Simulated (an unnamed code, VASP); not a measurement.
**Cross-check of KMgH3 between VASP and the unnamed code**

One calculation is typed for both programs; each brings its own data sets. How far apart do they land? The cell is taken from a series of runs on this material, whose earlier steps may have relaxed, scaled, displaced or heated it; both programs get it as it stands.

Calculated with the unnamed code; plane waves, with VASP 6.6.1 beside it; LDA.

### 1. Set-up

It takes space group Pm-3m (No. 221, cubic). The conventional cell has a = 3.915 Å, b = 3.915 Å, c = 3.915 Å, α = 90.00°, β = 90.00°, γ = 90.00°. K has 12 H at 2.77 Å nearest. Nearest to Mg lie 6 H at 1.96 Å. Nearest to H lie 2 Mg at 1.96 Å and 8 H at 2.77 Å and 4 K at 2.77 Å. Farther neighbours are not listed.

### 2. The unnamed code: relaxation of cell and atoms, LDA

Unnamed-code runs on norm-conserving files, of PseudoDojo where its log says so.

The relaxed volume is the usual yardstick between codes: in a stiff, nearly cubic crystal its relative difference is about their pressure difference at one cell divided by the bulk modulus.

input.yaml reads:

```yaml
crystal:
  lattice:
    - [3.9151406961, 0.0, 0.0]
    - [0.0, 3.9151406961, 0.0]
    - [0.0, 0.0, 3.9151406961]
  atoms:
    - { symbol: K, position: [0.0, 0.0, 0.0] }
    - { symbol: Mg, position: [0.5, 0.5, 0.5] }
    - { symbol: H, position: [0.0, 0.5, 0.5] }
    - { symbol: H, position: [0.5, 0.0, 0.5] }
    - { symbol: H, position: [0.5, 0.5, 0.0] }
kpoints:
  mp_grid: { grid: [8, 8, 8] }
hamiltonian:
  xc: lda
  pseudopotentials: { kind: nc, accuracy: standard }
scf:
  occupations: { method: fixed }
output:
  forces: true
  stress: true
  eigenvalues: true
relax:
  adjacent_minimum: "off"
  f_tol: 0.001
  max_steps: 60
  cell: { stress_tol: 0.01 }
```

The run is started by

```
$ dft run input.yaml --threads 4 --pin off --max-ram 7168MiB --backend cpu --events-out ev --progress --plain --runs-dir out
```

Numbers of over 12 decimals in the logs are rounded to 6 here.

Output:

```text
Engine: dft, aarch64-unknown-linux-gnu
Pseudopotentials: kind: nc
Pseudopotential: K, nc, valence charge 9, recommended cutoff 979.609905 eV (normal), K.nc.paw (PseudoDojo's, or run here from an input of PseudoDojo's; its table is named by hamiltonian.pseudopotentials.accuracy)
Pseudopotential: Mg, nc, valence charge 10, recommended cutoff 1142.878222 eV (normal), Mg.nc.paw (PseudoDojo's, or run here from an input of PseudoDojo's; its table is named by hamiltonian.pseudopotentials.accuracy)
Pseudopotential: H, nc, valence charge 1, recommended cutoff 1006.821291 eV (normal), H.nc.paw (PseudoDojo's, or run here from an input of PseudoDojo's; its table is named by hamiltonian.pseudopotentials.accuracy)
Functional definition: SPW92
  exchange = slater_x
  correlation = pw_c
Crystal: 5 atoms, lattice volume = 60.013 Å³
Basis set: ecut = 1142.878222 eV, 5257 PW (Γ)
Bands: 16, of which v1, the nominal top of the filled ones, is band 11 counted from 1 (10 counted from 0)
Symmetry: 48 space group operations
Space group: Pm-3m (ITA 221), of the structure as read, at distance tolerance 3.9e-5 Å
k-points: 35 of 512
Non-local potential: K, projectors of the file, l = 0: 2, l = 1: 2, l = 2: 2
Non-local potential: Mg, projectors of the file, l = 0: 2, l = 1: 2
Non-local potential: H, projectors of the file, l = 0: 2, l = 1: 1
Initial density: superposition of atomic densities (chi_scale 0.1, normalization cell, long waves kept (reshape's long-wave potential 0.00 eV rms))
Initial wavefunctions: pseudopotential atomic-orbital guess
Functional: x = slater, c = lda
SCF iter   1: F=—  HF=-2476.707106 eV  |F-HF|=—  |Δ(HF+E_count)|=         —  Δρ=6.76e-2  dr2=2.47e0  ethr=3.10e-3  ⟨swp⟩=5.3  Hψ=2803  notcnv=0  defer=83
preconditioner: auto → Resta (q_TF=auto, 2.308 Å⁻¹)  ε∞=2.4  [insulator: Δε(μ)=3.584 eV  Ē_g=13.835 eV  n_scr=18 (ndim 8)  ℏωp=16.6 eV  f_vac=0.000  ε∞_Penn≈2.4]
SCF iter   2: F=—  HF=-2475.923345 eV  |F-HF|=—  |Δ(HF+E_count)|=   7.84e-1  Δρ=2.79e-2  dr2=5.03e-1  ethr=3.10e-3  ⟨swp⟩=2.7  Hψ=1062  notcnv=0  defer=95
SCF iter   3: F=—  HF=-2475.730941 eV  |F-HF|=—  |Δ(HF+E_count)|=   1.92e-1  Δρ=4.12e-3  dr2=3.84e-3  ethr=2.29e-3  ⟨swp⟩=2.3  Hψ=724  notcnv=0  defer=94
SCF iter   4: F=—  HF=-2475.732844 eV  |F-HF|=—  |Δ(HF+E_count)|=   1.90e-3  Δρ=7.85e-4  dr2=1.29e-4  ethr=1.74e-5  ⟨swp⟩=3.1  Hψ=1096  notcnv=0  defer=102
SCF iter   5: F=—  HF=-2475.732820 eV  |F-HF|=—  |Δ(HF+E_count)|=   2.39e-5  Δρ=9.88e-5  dr2=2.13e-6  ethr=5.86e-7  ⟨swp⟩=2.0  Hψ=853  notcnv=0  defer=102
SCF iter   6: F=—  HF=-2475.732789 eV  |F-HF|=—  |Δ(HF+E_count)|=   3.16e-5  Δρ=1.85e-5  dr2=1.12e-7  ethr=4.55e-10  ⟨swp⟩=16.0  Hψ=4859  notcnv=0
SCF iter   7: F=-2475.732789 eV  HF=-2475.732789 eV  |F-HF|=1.81e-9  |Δ(HF+E_count)|=   2.75e-8  Δρ=4.11e-6  dr2=5.19e-9  ethr=4.55e-10  ⟨swp⟩=4.9  Hψ=1830  notcnv=0
SCF 1 converged in 7 iterations: F = -2475.732789 eV  dr2 = 5.19e-9
relax step   1: F+E_penalty+E_count = -2475.73278862 eV  Δ(F+E_penalty+E_count) = +0.000e0 eV  max|allowed force component| = 3.228e-28 eV/Å  Δτ_max = 0.0000 Å  P = -0.028 GPa  Ω = 60.013 Å³  (7 SCF iters, dr2 threshold 1.00e-7 eV, accepted)
[...]
relax step   2: F+E_penalty+E_count = -2475.73279591 eV  Δ(F+E_penalty+E_count) = -7.289e-6 eV  max|allowed force component| = 3.759e-28 eV/Å  Δτ_max = 0.0000 Å  P = +0.001 GPa  Ω = 59.969 Å³  energy of the carried Pulay correction = +3.622e-6 eV  (4 SCF iters, dr2 threshold 1.99e-9 eV, accepted)
[...]
relax step   3: F+E_penalty+E_count = -2475.73279066 eV  Δ(F+E_penalty+E_count) = +5.249e-6 eV  max|allowed force component| = 3.767e-28 eV/Å  Δτ_max = 0.0000 Å  P = +0.001 GPa  Ω = 59.969 Å³  stress off target by 9.32e-4 GPa  SCF on the basis re-selected at this cell (its energy is not comparable with the rows above)  (4 SCF iters)
basis re-selected at this cell: Δ(F+E_penalty+E_count) = +5.249e-6 eV, ΔP = -0.000 GPa vs the last step (what re-selecting the basis moved, of the pressure what is left beyond the Pulay correction that the steps carried, after the strain that the cell walked since its last selection, with what the two solves' SCF thresholds leave and, on support functions, any second-order correction that the steps lacked; it is no m [...]
SCF converged after 4 iterations
Free energy (F): -2475.732791 eV
Harris-Foulkes:  -2475.732791 eV  (|F-HF|=4.55e-13)
Internal energy: -2475.732791 eV  (E = F + TS)
E sigma→0 (E₀):  -2475.732791 eV
Fermi energy:    3.629259 eV
--- Per-component energies (eV) ---
  E_band       = -459.340011
  E_kinetic    = 1246.719623
  E_local      = -2409.586819  (includes V_loc(G=0)·N_el)
  E_nonlocal   = -385.523681
  E_hartree    = 781.276438
  E_xc         = -407.936167
  E_vxc        = -473.501996  (∫ρ·V_xc dr)
  E_ewald      = -1300.682185
  E_smearing   = -0.000000  (= −TS)
  E_closure    = -0.000000  (closes the sum)
  Σ components = -2475.732791   (vs F -2475.732791, Δ=0.00e0)
--- Forces (eV/Å), atoms counted from 1 ---
  atom   1  K     -0.00000000    -0.00000000     0.00000000
  atom   2  Mg     0.00000000    -0.00000000     0.00000000
  atom   3  H      0.00000000    -0.00000000    -0.00000000
  atom   4  H     -0.00000000     0.00000000    -0.00000000
  atom   5  H      0.00000000    -0.00000000     0.00000000
  max |Σ_I F_I| component: 4.73e-28 eV/Å
--- Stress (GPa, compression-positive) ---
        0.000932      -0.000000      -0.000000
       -0.000000       0.000932       0.000000
       -0.000000       0.000000       0.000932
  P = ⅓ Tr σ = 0.0009 GPa (0.009 kbar)
--- Band table (eV; the first three rows and the last of 35) ---
  k-point 0: bands = [... 7 lower, -8.7101, -2.2941, 3.0620, 3.0620, 9.4189, 9.4189, 9.4189, 11.6678, ... 1 higher]
  k-point 1: bands = [... 7 lower, -8.7059, -2.1247, 2.8058, 3.1330, 9.3272, 9.3272, 9.5061, 11.1940, ... 1 higher]
  k-point 2: bands = [... 7 lower, -8.6957, -1.6493, 2.1147, 3.3190, 9.1058, 9.1058, 9.9429, 10.2577, ... 1 higher]
  k-point 34: bands = [... 7 lower, -8.8965, 1.3104, 1.3104, 1.3104, 5.9570, 9.2504, 9.2504, 9.2504, ... 1 higher]
--- Relaxed structure (2 steps of the walk, 2 accepted, 1 SCFs on fresh bases) ---
  F+E_penalty+E_count = -2475.73279066 eV   max|allowed force component| = 3.767e-28 eV/Å   (the final SCF, on the basis selected at the relaxed cell)
  cell:  # Å, volume = 59.9692 Å³
    - [3.914198, 0, 0]
    - [0, 3.914198, 0]
    - [0.0, 0, 3.914198]
  atoms:
    - { symbol: K, position: [0, 0, 0] }
    - { symbol: Mg, position: [0.500000, 0.500000, 0.500000] }
    - { symbol: H, position: [0, 0.500000, 0.500000] }
    - { symbol: H, position: [0.500000, 0, 0.500000] }
    - { symbol: H, position: [0.500000, 0.500000, 0] }
```

The job ended after 18 s (4 threads of Arm Neoverse N1, shared host).

In the SCF lines HF is the Harris–Foulkes energy and dr2 the Hartree energy of the density residual, in eV; the loop may stop once dr2 is under the threshold and the program's other checks hold. Hψ counts applications of the Hamiltonian.

### 3. VASP: relaxation of cell and atoms, LDA

The same cell, functional (in two slightly different forms) and mesh now go to VASP, with its own data sets.

Lines of VASP's logs that name or quote its potential files are left out.

INCAR reads:

```
ALGO = Normal ; EDIFF = 1E-6
EDIFFG = -0.001 ; ENCUT = 600
IBRION = 2 ; ISIF = 3
ISMEAR = 0 ; LASPH = T
LCHARG = F ; LREAL = F
LWAVE = F ; NELM = 60
NSW = 80 ; PREC = Accurate
SIGMA = 0.01
```

POSCAR reads:

```
KMgH3
1.0
    3.9151406961      0.0000000000      0.0000000000
    0.0000000000      3.9151406961      0.0000000000
    0.0000000000      0.0000000000      3.9151406961
K Mg H
1 1 3
Direct
    0.0000000000      0.0000000000      0.0000000000
    0.5000000000      0.5000000000      0.5000000000
    0.0000000000      0.5000000000      0.5000000000
    0.5000000000      0.0000000000      0.5000000000
    0.5000000000      0.5000000000      0.0000000000
```

KPOINTS reads:

```
k-points
0
Gamma
  8 8 8
```

PAW data sets: K_sv, Mg and H (LDA family, release 64).

The run is started by

```
$ mpirun -np 1 vasp_std > vasp.out
```

Output:

```text
[banner, memory and clock lines left out]
POSCAR found type information on POSCAR K MgH
 POSCAR found :  3 types and       5 ions
 LDA part: xc-table for (Slater(with rela. corr.)+CA(PZ))
 , standard interpolation
 POSCAR, INCAR and KPOINTS ok, starting setup
 FFT: planning ... GRIDC
 FFT: planning ... GRID_SOFT
 FFT: planning ... GRID
 WAVECAR not read
 entering main loop
N       E                     dE             d eps       ncg     rms          rms(c)
DAV:   1     0.701088574999E+02    0.70109E+02   -0.65961E+03   770   0.125E+03
DAV:   2    -0.124249326569E+02   -0.82534E+02   -0.77350E+02   887   0.281E+02
DAV:   3    -0.161683019987E+02   -0.37434E+01   -0.37334E+01  1079   0.517E+01
DAV:   4    -0.163176713998E+02   -0.14937E+00   -0.14918E+00  1184   0.811E+00
DAV:   5    -0.163191401701E+02   -0.14688E-02   -0.14687E-02  1039   0.836E-01    0.659E+00
DAV:   6    -0.154324693846E+02    0.88667E+00   -0.75179E-01   863   0.549E+00    0.427E+00
DAV:   7    -0.151419668169E+02    0.29050E+00   -0.90610E-01   899   0.520E+00    0.184E+00
DAV:   8    -0.151466982346E+02   -0.47314E-02   -0.55062E-02  1054   0.237E+00    0.338E-01
DAV:   9    -0.151459456975E+02    0.75254E-03   -0.28788E-03   933   0.504E-01    0.105E-01
DAV:  10    -0.151459733108E+02   -0.27613E-04   -0.18582E-04  1013   0.959E-02    0.915E-03
DAV:  11    -0.151459729651E+02    0.34566E-06   -0.10218E-05  1016   0.310E-02    0.113E-02
DAV:  12    -0.151459725467E+02    0.41841E-06   -0.14283E-06   600   0.924E-03
   1 F= -.15145973E+02 E0= -.15145973E+02  d E =-.151460E+02
       N       E                     dE             d eps       ncg     rms          rms(c)
DAV:   1    -0.151465207036E+02   -0.54774E-03   -0.10541E-02   865   0.126E+00    0.152E-01
DAV:   2    -0.151462253526E+02    0.29535E-03   -0.93686E-04   930   0.358E-01    0.592E-02
DAV:   3    -0.151461393188E+02    0.86034E-04   -0.26475E-04  1358   0.157E-01    0.556E-02
DAV:   4    -0.151461429618E+02   -0.36429E-05   -0.94922E-06  1225   0.247E-02    0.164E-02
DAV:   5    -0.151461424592E+02    0.50256E-06   -0.16242E-05  1229   0.296E-02    0.285E-03
DAV:   6    -0.151461425192E+02   -0.60039E-07   -0.15257E-07   508   0.395E-03
   2 F= -.15146143E+02 E0= -.15146143E+02  d E =-.169973E-03
       N       E                     dE             d eps       ncg     rms          rms(c)
DAV:   1    -0.151467664805E+02   -0.62402E-03   -0.15374E-02   859   0.152E+00    0.181E-01
DAV:   2    -0.151463380448E+02    0.42844E-03   -0.13584E-03   933   0.432E-01    0.714E-02
DAV:   3    -0.151462132898E+02    0.12476E-03   -0.38657E-04  1363   0.190E-01    0.673E-02
DAV:   4    -0.151462187861E+02   -0.54963E-05   -0.13813E-05  1225   0.301E-02    0.199E-02
DAV:   5    -0.151462180433E+02    0.74280E-06   -0.24061E-05  1229   0.362E-02    0.347E-03
DAV:   6    -0.151462181313E+02   -0.88018E-07   -0.22599E-07   564   0.479E-03
   3 F= -.15146218E+02 E0= -.15146218E+02  d E =-.245585E-03
[... lines that VASP prints between these steps are left out, but for these:]
 reached required accuracy - stopping structural energy minimisation
```

Parts of OUTCAR (step 3):

```text
 ion  position               nearest neighbor table
   1  0.000  0.000  0.000-   2 3.39   2 3.39   2 3.39   2 3.39   2 3.39   2 3.39   2 3.39   2 3.39

   2  0.500  0.500  0.500-   3 1.96   4 1.96   5 1.96   5 1.96   4 1.96   3 1.96   1 3.39   1 3.39
                             1 3.39   1 3.39   1 3.39   1 3.39   1 3.39   1 3.39
   3  0.000  0.500  0.500-   2 1.96   2 1.96
   4  0.500  0.000  0.500-   2 1.96   2 1.96
   5  0.500  0.500  0.000-   2 1.96   2 1.96

----------------------------------------------------------------------------------------

  volume of cell :      60.0126

  direct lattice vectors                    reciprocal lattice vectors
     3.915140696  0.000000000  0.000000000     0.255418662  0.000000000  0.000000000
     0.000000000  3.915140696  0.000000000     0.000000000  0.255418662  0.000000000
     0.000000000  0.000000000  3.915140696     0.000000000  0.000000000  0.255418662

 Following reciprocal coordinates:
            Coordinates               Weight
  0.000000  0.000000  0.000000      1.000000
  0.125000  0.000000  0.000000      6.000000
  0.250000  0.000000  0.000000      6.000000
  0.375000  0.000000  0.000000      6.000000
  0.500000  0.000000  0.000000      3.000000
  0.125000  0.125000  0.000000     12.000000
  0.250000  0.125000  0.000000     24.000000
  0.375000  0.125000  0.000000     24.000000
  0.500000  0.125000  0.000000     12.000000
  0.250000  0.250000  0.000000     12.000000
  0.375000  0.250000  0.000000     24.000000
  0.500000  0.250000  0.000000     12.000000
  0.375000  0.375000  0.000000     12.000000
  0.500000  0.375000  0.000000     12.000000
  0.500000  0.500000  0.000000      3.000000
  0.125000  0.125000  0.125000      8.000000
  0.250000  0.125000  0.125000     24.000000
  0.375000  0.125000  0.125000     24.000000
  0.500000  0.125000  0.125000     12.000000
[...]
7      -0.3158      2.00000
      8       5.3399      0.00000
      9       5.4403      0.00000
     10       5.7320      0.00000
     11       7.3692      0.00000

 k-point     9 :       0.5000    0.1250    0.0000
  band No.  band energies     occupation
      1     -28.5403      2.00000
      2     -12.5982      2.00000
      3     -12.2698      2.00000
      4     -12.2213      2.00000
      5      -3.9034      2.00000
      6      -2.8733      2.00000
      7      -0.2390      2.00000
      8       5.3646      0.00000
      9       5.4571      0.00000
     10       5.4762      0.00000
     11       7.3129      0.00000

 k-point    10 :       0.2500    0.2500    0.0000
  band No.  band energies     occupation
      1     -28.5434      2.00000
      2     -12.4271      2.00000
      3     -12.3873      2.00000
      4     -12.2258      2.00000
      5      -4.6802      2.00000
      6      -1.3905      2.00000
      7      -0.9847      2.00000
      8       5.0471      0.00000
      9       5.7175      0.00000
     10       5.7509      0.00000
     11       7.6310      0.00000

 k-point    11 :       0.3750    0.2500    0.0000
  band No.  band energies     occupation
      1     -28.5367      2.00000
      2     -12.5211      2.00000
      3     -12.3829      2.00000
      4     -12.2157      2.00000
      5      -4.1035      2.00000
      6      -2.0385      2.00000
      7      -0.9829      2.00000
      8       4.8758      0.00000
      9       5.6381      0.00000
     10       5.7523      0.00000
     11       7.4427      0.00000

 [... further k-points ...]

------------------------ aborting loop because EDIFF is reached ----------------------------------------

  FORCE on cell =-STRESS in cart. coord.  units (eV):
  Direction    XX          YY          ZZ          XY          YZ          ZX
  --------------------------------------------------------------------------------------
  augment     8.82963     8.82963     8.82963     0.00000     0.00000     0.00000
  -------------------------------------------------------------------------------------
  Total        0.0000571      0.0000571      0.0000571      0.0000000     -0.0000000      0.0000000
  in kB        0.0015325      0.0015325      0.0015325      0.0000000     -0.0000000      0.0000000
  external PRESSURE =       0.0015325 kB  Pullay stress =       0.0000000 kB

 VOLUME and BASIS-vectors are now :
 -----------------------------------------------------------------------------
  energy-cutoff  :      600.00
  volume of cell :       59.68
      direct lattice vectors                 reciprocal lattice vectors
     3.907925631  0.000000000  0.000000000     0.255890233 -0.000000000  0.000000000
     0.000000000  3.907925631  0.000000000    -0.000000000  0.255890233  0.000000000
    -0.000000000 -0.000000000  3.907925631    -0.000000000 -0.000000000  0.255890233

 POSITION                                       TOTAL-FORCE (eV/Angst)
 -----------------------------------------------------------------------------------
      0.00000      0.00000      0.00000         0.000000      0.000000      0.000000
      1.95396      1.95396      1.95396         0.000000     -0.000000      0.000000
     -0.00000      1.95396      1.95396        -0.000000     -0.000000      0.000000
      1.95396     -0.00000      1.95396        -0.000000      0.000000      0.000000
      1.95396      1.95396      0.00000         0.000000     -0.000000      0.000000
 -----------------------------------------------------------------------------------
    total drift:                                0.000000     -0.000000      0.000000

  FREE ENERGIE OF THE ION-ELECTRON SYSTEM (eV)
  ---------------------------------------------------
  free  energy   TOTEN  =       -15.1462181313 eV

  energy  without entropy=      -15.1462181313  energy(sigma->0) =      -15.14621813

 reached required accuracy - stopping structural energy minimisation

[... 13 further parts left out ...]
```

### 4. Comparison

Known differences besides the potentials themselves: the two LDA forms differ slightly; fixed occupations in the unnamed code, narrow Gaussian smearing in VASP; the data sets hold 22 valence electrons in the unnamed code (on norm-conserving files, of PseudoDojo where its log says so) and 14 in VASP; the cutoff is 1142.88 eV in the unnamed code and 600 eV in VASP; VASP's log shows a relativistic correction to its local exchange, the unnamed code's none; the unnamed code adds a Pulay correction to the stress that steers its cell, VASP none. Total energies have different zeros and are not compared.

Both answers:

```
                                         quantity  unnamed  VASP  difference
                                      volume (Å³)   59.97  59.68     +0.48 %
edge a after relaxation, in the typed setting (Å)   3.914  3.908     +0.16 %
```

### 5. Summary of results

```
difference in volume (relaxation of cell and atoms, LDA) : 0.48 %
```

In words: The difference in volume is 0.48 % (relaxation of cell and atoms, LDA), within the 1.2 % picked in this series as the mark of a large difference, as far as the stopping tolerances let one tell. The data sets hold unlike numbers of valence electrons (22 in the unnamed code and 14 in VASP), so part of the differences may come from the potentials. Such differences can come from data sets, numerical settings and the points named under the comparisons, not from the functional's error against experiment.

[Lines on the potential files, build, host, timing and source positions are cut from VASP's logs without a mark.]

[Logs are printed without paths, hosts, clocks, repeated set-up lines and the standing remarks that a program may print on its own settings, such as how far it seeks lower states.]

[Hosts, paths, dates, database ids (printed as entryN), source tags and the programs' standing remarks are cut or masked in the printed files.]

[VASP runs that did not converge can be left out without a line of their own.]
